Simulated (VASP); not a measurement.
# HfOs: single point with PBEsol

HfOs:

```
Hf Os
1.0
     3.23900    0.00000    0.00000
     0.00000    3.23900    0.00000
     0.00000    0.00000    3.23900
Hf Os
1 1
Direct
  0.89500 0.89500 0.89500
  0.60500 0.60500 0.60500
```

This cell differs from its parent crystal: shortest bond scaled by 0.58, source dft.

| Property | Result |
| --- | --- |
| Program | VASP 6.6.1 |
| Task | single point |
| Functional | PBEsol |
| Potentials or basis | VASP PAW PBE potentials, release 64 (Hf_pv, Os) |
| Cutoff | 520 eV |
| k mesh | 9 × 9 × 9 |
| Occupations | fermi-dirac, width 0.05 eV |
| Spin | no spin polarisation |
| Dipole correction | no |
| Further INCAR settings | ALGO = Normal; EDIFF = 1e-06; NBANDS = 16 |

```yaml
Pressure: 161.3 GPa
Largest_force: 53.616 eV/Å
Band_gap_on_the_k_mesh: zero (bands 9 and 10 overlap by 1.69 eV)
```

Forces in eV/Å, atoms in the order of the input:
```
Hf   30.955  30.955  30.955
Os  -30.955 -30.955 -30.955
```

Stress tensor (GPa, compression positive):
```
161.33 124.00 124.00
124.00 161.33 124.00
124.00 124.00 161.33
```

Levels at points of the mesh, in eV from the Fermi level:
| k point | band 5 | band 6 | band 7 | band 8 | band 9 | band 10 | band 11 | band 12 | band 13 | band 14 |
| --- | --- | --- | --- | --- | --- | --- | --- | --- | --- | --- |
| (0.00, 0.00, 0.00) | -6.02 | -6.02 | -3.20 | -3.20 | -2.28 | 1.57 | 1.57 | 5.61 | 5.61 | 10.47 |

It took 14 s on 1 thread of Intel(R) Xeon(R) Platinum 8488C (Sapphire Rapids), on a shared host, peak memory 0.17 GiB.

Caveat: the cell differs from its parent crystal (shortest bond scaled by 0.58, source dft); atoms lie so close that the PAW spheres overlap strongly, which falsifies energies and pressures; the cell stands under pressure; the PAW data sets were made with another functional, which shifts forces and pressure a little; spin-orbit coupling is left out, which moves the levels of the heavy elements.
